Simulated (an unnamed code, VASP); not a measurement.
# Na4Si3O8 (glassy 60SiO2-40Na2O (mol %)) in two plane-wave programs

Wanted: the spread between two codes on one cell, functional and k mesh. The cell is taken from a series of runs on this material, whose earlier steps may have relaxed, scaled, displaced or heated it; both programs get it as it stands.

Main program and level: unnamed code; plane waves, with VASP 6.6.1 beside it; PBE.

## Step 1: The structure

The cell holds 195 atoms: 39 Si, 52 Na and 104 O. Its edges and angles: a = 14.304 Å, b = 14.304 Å, c = 14.304 Å, α = 90.0°, β = 90.0°, γ = 90.0°. As first built, before any earlier steps moved the atoms or strained the cell (in the runner's words): 195 atoms (39 Si, 52 Na, 104 O) placed at random at 2.24 g/cm^3, melted at 4000 K for 10 ps at fixed volume with the Morse and Coulomb pair potential with partial charges (Pedone, Malavasi, Menziani, Cormack and Segre, J. Phys. Chem. B 110, 11780 (2006)). Quenched from 4000 K to 300 K at 20 K/ps and fixed volume, held 5 ps.

## Step 2: unnamed code: single point, PBE

The unnamed code runs on its default PAW (the set named soft_2) files.

With cell and atoms fixed, the geometry can't cause a difference; cores, projectors, grids and the points listed under the comparison can.

input.yaml

```yaml
crystal:
  lattice:
    - [14.3036, 0.0, 0.0]
    - [0.0, 14.3036, 0.0]
    - [0.0, 0.0, 14.3036]
  atoms:
    - { symbol: Si, position: [0.6423, 0.63701, 0.4347] }
    - { symbol: Si, position: [0.9102, 0.63564, 0.80683] }
    - { symbol: Si, position: [0.5497, 0.18558, 0.95447] }
    - { symbol: Si, position: [0.28281, 0.02282, 0.88268] }
    - { symbol: Si, position: [0.40037, 0.17406, 0.77808] }
    - { symbol: Si, position: [0.83113, 0.68437, 0.50747] }
    - { symbol: Si, position: [0.96974, 0.43331, 0.03716] }
    - { symbol: Si, position: [0.01942, 0.96913, 0.00436] }
    - { symbol: Si, position: [0.75018, 0.35757, 0.75048] }
    - { symbol: Si, position: [0.70673, 0.84129, 0.18034] }
    - { symbol: Si, position: [0.22064, 0.5832, 0.09058] }
    - { symbol: Si, position: [0.56046, 0.37034, 0.07765] }
    - { symbol: Si, position: [0.34134, 0.40808, 0.36969] }
    - { symbol: Si, position: [0.34292, 0.85493, 0.37575] }
    - { symbol: Si, position: [0.2053, 0.02196, 0.42794] }
    - { symbol: Si, position: [0.8027, 0.95417, 0.03215] }
    - { symbol: Si, position: [0.53286, 0.44169, 0.48611] }
    - { symbol: Si, position: [0.14828, 0.37226, 0.46425] }
    - { symbol: Si, position: [0.58077, 0.72642, 0.82681] }
    - { symbol: Si, position: [0.50714, 0.08713, 0.60448] }
    - { symbol: Si, position: [0.26444, 0.74062, 0.54411] }
    - { symbol: Si, position: [0.72237, 0.55324, 0.83011] }
    - { symbol: Si, position: [0.70306, 0.19887, 0.61189] }
    - { symbol: Si, position: [0.62497, 0.23981, 0.24076] }
    - { symbol: Si, position: [0.00497, 0.98751, 0.34657] }
    - { symbol: Si, position: [0.35309, 0.72885, 0.18483] }
    - { symbol: Si, position: [0.72647, 0.88167, 0.84086] }
    - { symbol: Si, position: [0.89065, 0.81278, 0.68165] }
    - { symbol: Si, position: [0.7901, 0.15806, 0.11806] }
    - { symbol: Si, position: [0.01987, 0.61051, 0.16211] }
[... 159 atom lines left out ...]
    - { symbol: O, position: [0.6134, 0.89974, 0.1988] }
    - { symbol: O, position: [0.35169, 0.52176, 0.83355] }
    - { symbol: O, position: [0.53464, 0.76004, 0.7355] }
    - { symbol: O, position: [0.95894, 0.07816, 0.39508] }
    - { symbol: O, position: [0.60353, 0.14052, 0.61675] }
    - { symbol: O, position: [0.49199, 0.20148, 0.855] }
kpoints:
  mp_grid: { grid: [1, 1, 1] }
hamiltonian:
  xc: pbe
scf:
  occupations: { method: fixed }
output:
  forces: true
  stress: true
  populations: true
  dos:
    method: { smearing: { sigma: 0.15 } }
    de: 0.1
    projected: { site_lists: { Na: [Na], O: [O], Si: [Si] } }
  eigenvalues: true
  write_density: true
  write_potential: true
  volumetric_format: npy
  elf: true
```

Run with:

```console
$ dft run input.yaml --threads 8 --pin off --max-ram 15872MiB --backend cpu --events-out ev --progress --plain --runs-dir out
```

Numbers of over 12 decimals in the logs are rounded to 6 here.

Output:

```text
Engine: dft, aarch64-unknown-linux-gnu
Pseudopotentials: kind: paw
Pseudopotential: Si, paw, valence charge 4, recommended cutoff 420 eV (normal), Si.paw
Pseudopotential: Na, paw, valence charge 9, recommended cutoff 420 eV (normal), Na.paw
Pseudopotential: O, paw, valence charge 6, recommended cutoff 420 eV (normal), O.paw
Functional definition: PBE
  parameter kappa = 0.804
  parameter beta = 0.066725
  exchange = pbe_x(kappa = kappa, mu = beta*pi^2/3)
  correlation = pbe_c(beta = beta)
Crystal: 195 atoms, lattice volume = 2926.416 Å³
Basis set: ecut = 420 eV, 57363 PW (Γ), exchange–correlation on 192×192×192 points (8 copies of the dense FFT grid, shifted against one another)
Bands: 819, of which v1, the nominal top of the filled ones, is band 624 counted from 1 (623 counted from 0)
Symmetry: 1 space group operations
Space group: P1 (ITA 1), of the structure as read, at distance tolerance 1.4e-4 Å
k-points: 1
Non-local potential: Si, projectors of the file, l = 0: 2, l = 1: 2, l = 2: 2
Non-local potential: Na, projectors of the file, l = 0: 3, l = 1: 2, l = 2: 1
Non-local potential: O, projectors of the file, l = 0: 2, l = 1: 2, l = 2: 1
PAW form: soft (Blöchl's): semilocal exchange-correlation on the pseudo side does not see the compensation charge
PAW one-centre angular grid: Si, 110 points (default); XC on 64 Gauss nodes
PAW one-centre angular grid: Na, 110 points (default); XC on 64 Gauss nodes
PAW one-centre angular grid: O, 110 points (default); XC on 64 Gauss nodes
Initial density: superposition of atomic densities (neutral atoms: chi_scale 0, normalization atom), corrected by the library's trained network
Initial wavefunctions: pseudopotential atomic-orbital guess
Functional: x = pbe(κ = 0.804, μ = 0.219515), c = pbe(β = 0.066725)
SCF iter   1: F=—  HF=-161284.955753 eV  |F-HF|=—  |Δ(HF+E_count)|=         —  Δρ=1.95e-3  dr2=2.72e-1  ethr=1.77e-3  ⟨swp⟩=5.0  Hψ=2739  notcnv=0  defer=191
preconditioner: auto → Resta (q_TF=auto, 2.367 Å⁻¹)  ε∞=2.5  [insulator: Δε(μ)=2.407 eV  Ē_g=18.814 eV  n_scr=690 (ndim 8)  ℏωp=23.2 eV  f_vac=0.205  ε∞_Penn≈2.5]
SCF iter   2: F=—  HF=-161284.892394 eV  |F-HF|=—  |Δ(HF+E_count)|=   6.34e-2  Δρ=1.17e-3  dr2=6.73e-2  ethr=2.18e-5  ⟨swp⟩=2.0  Hψ=1493  notcnv=0  defer=193
SCF iter   3: F=—  HF=-161284.886854 eV  |F-HF|=—  |Δ(HF+E_count)|=   5.54e-3  Δρ=7.13e-4  dr2=2.13e-2  ethr=5.39e-6  ⟨swp⟩=3.0  Hψ=1011  notcnv=0  defer=193
SCF iter   4: F=—  HF=-161284.883556 eV  |F-HF|=—  |Δ(HF+E_count)|=   3.30e-3  Δρ=2.37e-4  dr2=2.07e-3  ethr=1.71e-6  ⟨swp⟩=3.0  Hψ=983  notcnv=0  defer=193
SCF iter   5: F=—  HF=-161284.883732 eV  |F-HF|=—  |Δ(HF+E_count)|=   1.76e-4  Δρ=1.59e-4  dr2=6.67e-4  ethr=1.66e-7  ⟨swp⟩=2.0  Hψ=1311  notcnv=0  defer=193
SCF iter   6: F=—  HF=-161284.883725 eV  |F-HF|=—  |Δ(HF+E_count)|=   6.97e-6  Δρ=4.12e-5  dr2=5.14e-5  ethr=5.35e-8  ⟨swp⟩=2.0  Hψ=1041  notcnv=0  defer=192
SCF iter   7: F=—  HF=-161284.887239 eV  |F-HF|=—  |Δ(HF+E_count)|=   3.51e-3  Δρ=2.07e-5  dr2=1.18e-5  ethr=4.12e-9  ⟨swp⟩=2.0  Hψ=1254  notcnv=0  defer=188
SCF iter   8: F=—  HF=-161284.887247 eV  |F-HF|=—  |Δ(HF+E_count)|=   7.39e-6  Δρ=1.02e-5  dr2=2.71e-6  ethr=9.46e-10  ⟨swp⟩=2.0  Hψ=995  notcnv=0  defer=188
SCF iter   9: F=—  HF=-161284.887248 eV  |F-HF|=—  |Δ(HF+E_count)|=   1.56e-6  Δρ=3.32e-6  dr2=3.09e-7  ethr=2.17e-10  ⟨swp⟩=2.0  Hψ=990  notcnv=0  defer=188
SCF iter  10: F=-161284.887249 eV  HF=-161284.887248 eV  |F-HF|=1.21e-8  |Δ(HF+E_count)|=   2.31e-7  Δρ=1.66e-6  dr2=7.49e-8  ethr=8.01e-12  ⟨swp⟩=21.0  Hψ=6715  notcnv=0
SCF 1 converged in 10 iterations: F = -161284.887249 eV  dr2 = 7.49e-8
  greatest PAW one-centre occupation: 0.999 electrons in one spin orbital (limit 2), on the Na atom at site 89 (counted from 0), in its partial waves of l = 0
SCF converged after 10 iterations
Free energy (F): -161284.887249 eV
Harris-Foulkes:  -161284.887248 eV  (|F-HF|=1.21e-8)
Internal energy: -161284.887249 eV  (E = F + TS)
E sigma→0 (E₀):  -161284.887249 eV
Fermi energy:    3.272027 eV
--- Per-component energies (eV) ---
  E_band       = -14324.521405
  E_kinetic    = 26496.259025
  E_local      = -123572.186461  (includes V_loc(G=0)·N_el)
  E_nonlocal   = 11915.494216
  E_hartree    = 45569.458670
  E_xc         = -11962.989803
  E_vxc        = -14364.059483  (∫ρ·V_xc dr)
  E_paw        = -50174.718674  (= ΣΔE_a)
  E_vpaw       = -5939.199894  (= ΣTr[D̂ρ^β])
  E_aug_tail   = 0.258625  (compensation charges beyond the density's cutoff)
  E_ewald      = -59556.462846
  E_smearing   = -0.000000  (= −TS)
  E_closure    = -0.000000  (closes the sum)
  Σ components = -161284.887249   (vs F -161284.887249, Δ=0.00e0)
--- Forces (eV/Å), atoms counted from 1 ---
  atom   1  Si     0.63864557    -2.61764157    -0.72395544
  atom   2  Si     3.12860915     0.93158773     2.84191272
  atom   3  Si    -3.07379570    -1.99425825     1.32439575
[...]
--- Löwdin populations: 195 sites ---
  site symbol       q [e]
     0     Si      2.4203
     1     Si      2.3504
     2     Si      2.3390
     3     Si      2.3350
     4     Si      2.3684
     5     Si      2.3686
     6     Si      2.3256
     7     Si      2.3287
     8     Si      2.3727
     9     Si      2.4439
    10     Si      2.3505
    11     Si      2.3779
    12     Si      2.5124
    13     Si      2.4075
    14     Si      2.4038
    15     Si      2.2462
    16     Si      2.4064
    17     Si      2.5006
    18     Si      2.3856
    19     Si      2.4059
    20     Si      2.5062
    21     Si      2.2506
    22     Si      2.3311
    23     Si      2.3734
[...]
187      O      6.9968
   188      O      6.9903
   189      O      7.0056
   190      O      6.9703
   191      O      6.9677
   192      O      6.9795
   193      O      6.8251
   194      O      6.8282
  spilling = 0.008940 (of n_electrons = 1248.000000)
```

Run time: 79 s. Hardware: 8 threads of Arm Neoverse V1, shared host; peak memory 5.3 GiB.

The column dr2 measures how far the density is from self-consistency, as an energy; F and HF (Harris–Foulkes) agree once it is small.

## Step 3: VASP: single point, PBE

The same cell, functional and mesh now go to VASP, with its own data sets.

Lines of VASP's logs that name or quote its potential files are left out.

INCAR

```
SYSTEM = Na4Si3O8
PREC = Accurate
ENCUT = 600
EDIFF = 1E-06
NELM = 120
ISMEAR = 0
SIGMA = 0.01
LREAL = Auto
ALGO = Normal
GGA = PE
NBANDS = 708
LORBIT = 11
LWAVE = .FALSE.
LCHARG = .FALSE.
ISIF = 2
LASPH = .TRUE.
GGA_COMPAT = .FALSE.
EFERMI = MIDGAP
```

POSCAR

```
Na4Si3O8
1.0
   14.3036000000      0.0000000000      0.0000000000
    0.0000000000     14.3036000000      0.0000000000
    0.0000000000      0.0000000000     14.3036000000
Si Na O
39 52 104
Direct
    0.6423000000      0.6370100000      0.4347000000
    0.9102000000      0.6356400000      0.8068300000
    0.5497000000      0.1855800000      0.9544700000
    0.2828100000      0.0228200000      0.8826800000
    0.4003700000      0.1740600000      0.7780800000
    0.8311300000      0.6843700000      0.5074700000
    0.9697400000      0.4333100000      0.0371600000
    0.0194200000      0.9691300000      0.0043600000
    0.7501800000      0.3575700000      0.7504800000
    0.7067300000      0.8412900000      0.1803400000
    0.2206400000      0.5832000000      0.0905800000
    0.5604600000      0.3703400000      0.0776500000
    0.3413400000      0.4080800000      0.3696900000
    0.3429200000      0.8549300000      0.3757500000
    0.2053000000      0.0219600000      0.4279400000
    0.8027000000      0.9541700000      0.0321500000
    0.5328600000      0.4416900000      0.4861100000
    0.1482800000      0.3722600000      0.4642500000
    0.5807700000      0.7264200000      0.8268100000
    0.5071400000      0.0871300000      0.6044800000
    0.2644400000      0.7406200000      0.5441100000
    0.7223700000      0.5532400000      0.8301100000
    0.7030600000      0.1988700000      0.6118900000
    0.6249700000      0.2398100000      0.2407600000
    0.0049700000      0.9875100000      0.3465700000
    0.3530900000      0.7288500000      0.1848300000
    0.7264700000      0.8816700000      0.8408600000
    0.8906500000      0.8127800000      0.6816500000
    0.7901000000      0.1580600000      0.1180600000
    0.0198700000      0.6105100000      0.1621100000
[... 159 atom lines left out ...]
    0.6134000000      0.8997400000      0.1988000000
    0.3516900000      0.5217600000      0.8335500000
    0.5346400000      0.7600400000      0.7355000000
    0.9589400000      0.0781600000      0.3950800000
    0.6035300000      0.1405200000      0.6167500000
    0.4919900000      0.2014800000      0.8550000000
```

KPOINTS

```
Automatic mesh
0
Gamma
1 1 1
0 0 0
```

PAW data sets: Si, Na_pv and O (PBE family, release 64).

Run with:

```console
$ export OMP_NUM_THREADS=3
$ mpirun -np 1 vasp_gam
```

Output:

```text
[banner, memory and clock lines left out]
running    1 mpi-ranks, on    1 nodes
[...]
Offloading initialized ...    1 GPUs detected
[...]
LDA part: xc-table for (Slater+PW92), standard interpolation
 POSCAR, INCAR and KPOINTS ok, starting setup
[...]
entering main loop
       N       E                     dE             d eps       ncg     rms          rms(c)
DAV:   1     0.196475128164E+05    0.19648E+05   -0.62606E+05  1416   0.210E+03
DAV:   2     0.251730429484E+04   -0.17130E+05   -0.16412E+05  1504   0.581E+02
DAV:   3    -0.105550433694E+04   -0.35728E+04   -0.33965E+04  1472   0.261E+02
DAV:   4    -0.142874350384E+04   -0.37324E+03   -0.36723E+03  1744   0.839E+01
[...]
DAV:  19    -0.123628961186E+04    0.55738E-05   -0.62347E-05  1608   0.169E-02    0.942E-03
DAV:  20    -0.123628961430E+04   -0.24365E-05   -0.23298E-05  1880   0.956E-03    0.863E-03
DAV:  21    -0.123628961421E+04    0.84408E-07   -0.72525E-06  1448   0.489E-03
   1 F= -.12362896E+04 E0= -.12362896E+04  d E =0.000000E+00
```

Parts of OUTCAR (step 3):

```text
  FREE ENERGIE OF THE ION-ELECTRON SYSTEM (eV)
  ---------------------------------------------------
  free  energy   TOTEN  =     -1236.2896142112 eV

  energy  without entropy=    -1236.2896142112  energy(sigma->0) =    -1236.28961421

[... 1 further part left out ...]
```

The run ends at a pressure of -0.25 GPa, with forces up to 5.4 eV/Å.

## Step 4: Differences

Known differences besides the potentials themselves: fixed occupations in the unnamed code, narrow Gaussian smearing in VASP; the data sets hold 1248 valence electrons in the unnamed code (on its default PAW (the set named soft_2) files) and 1144 in VASP; the cutoff is 420 eV in the unnamed code and 600 eV in VASP (PREC = Accurate, projectors in real space). Total energies have different zeros and are not compared.

Compared:

```csv
quantity,unnamed code,VASP,difference
pressure (GPa),-0.23,-0.25,+0.02
gap on the k mesh (eV),2.313,2.310,+0.003
```

Forces on 10 of the 195 atoms, those with the largest forces and the largest differences (eV/Å; atoms numbered as in POSCAR):

```csv
atom,"unnamed code x, y, z","VASP x, y, z"
Si2,"3.129, 0.932, 2.842","3.146, 0.886, 2.747"
Si4,"3.559, -3.316, 1.183","3.573, -3.315, 1.189"
Si8,"1.884, -4.510, -2.141","1.850, -4.538, -2.168"
Si15,"0.270, 1.281, -0.426","0.289, 1.190, -0.493"
Si31,"0.315, -3.631, -4.009","0.317, -3.609, -4.009"
Si33,"1.939, 3.518, 2.052","1.931, 3.513, 2.039"
Si34,"-4.252, -0.750, -0.639","-4.297, -0.831, -0.673"
Si35,"2.284, 3.359, 2.397","2.240, 3.362, 2.418"
Si38,"-1.626, 4.727, 0.814","-1.612, 4.709, 0.753"
O154,"-0.294, 0.020, -0.728","-0.292, 0.051, -0.621"
```

The forces differ by 31 meV/Å r.m.s., which is 2.5 % of the r.m.s. force of 1.227 eV/Å (both taken over all components). A gap on the mesh is an upper bound, since the band edges may lie between its points.

## Step 5: Summary of results

```
r.m.s. force difference (single point, PBE) : 2.5 % of the r.m.s. force
```

In words: The r.m.s. force difference is 2.5 % of the r.m.s. force (single point, PBE), within the 3 % picked in this series as the mark of a large difference. The data sets hold unlike numbers of valence electrons (1248 in the unnamed code and 1144 in VASP), so part of the differences may come from the potentials. Such differences can come from data sets, numerical settings and the points named under the comparisons, not from the functional's error against experiment.

[Lines on the potential files, build, host, timing and source positions are cut from VASP's logs without a mark.]

[Logs are printed without paths, hosts, clocks, repeated set-up lines and the standing remarks that a program may print on its own settings, such as how far it seeks lower states.]

[Hosts, paths, dates, database ids (printed as entryN), source tags and the programs' standing remarks are cut or masked in the printed files.]

[VASP runs that did not converge can be left out without a line of their own.]
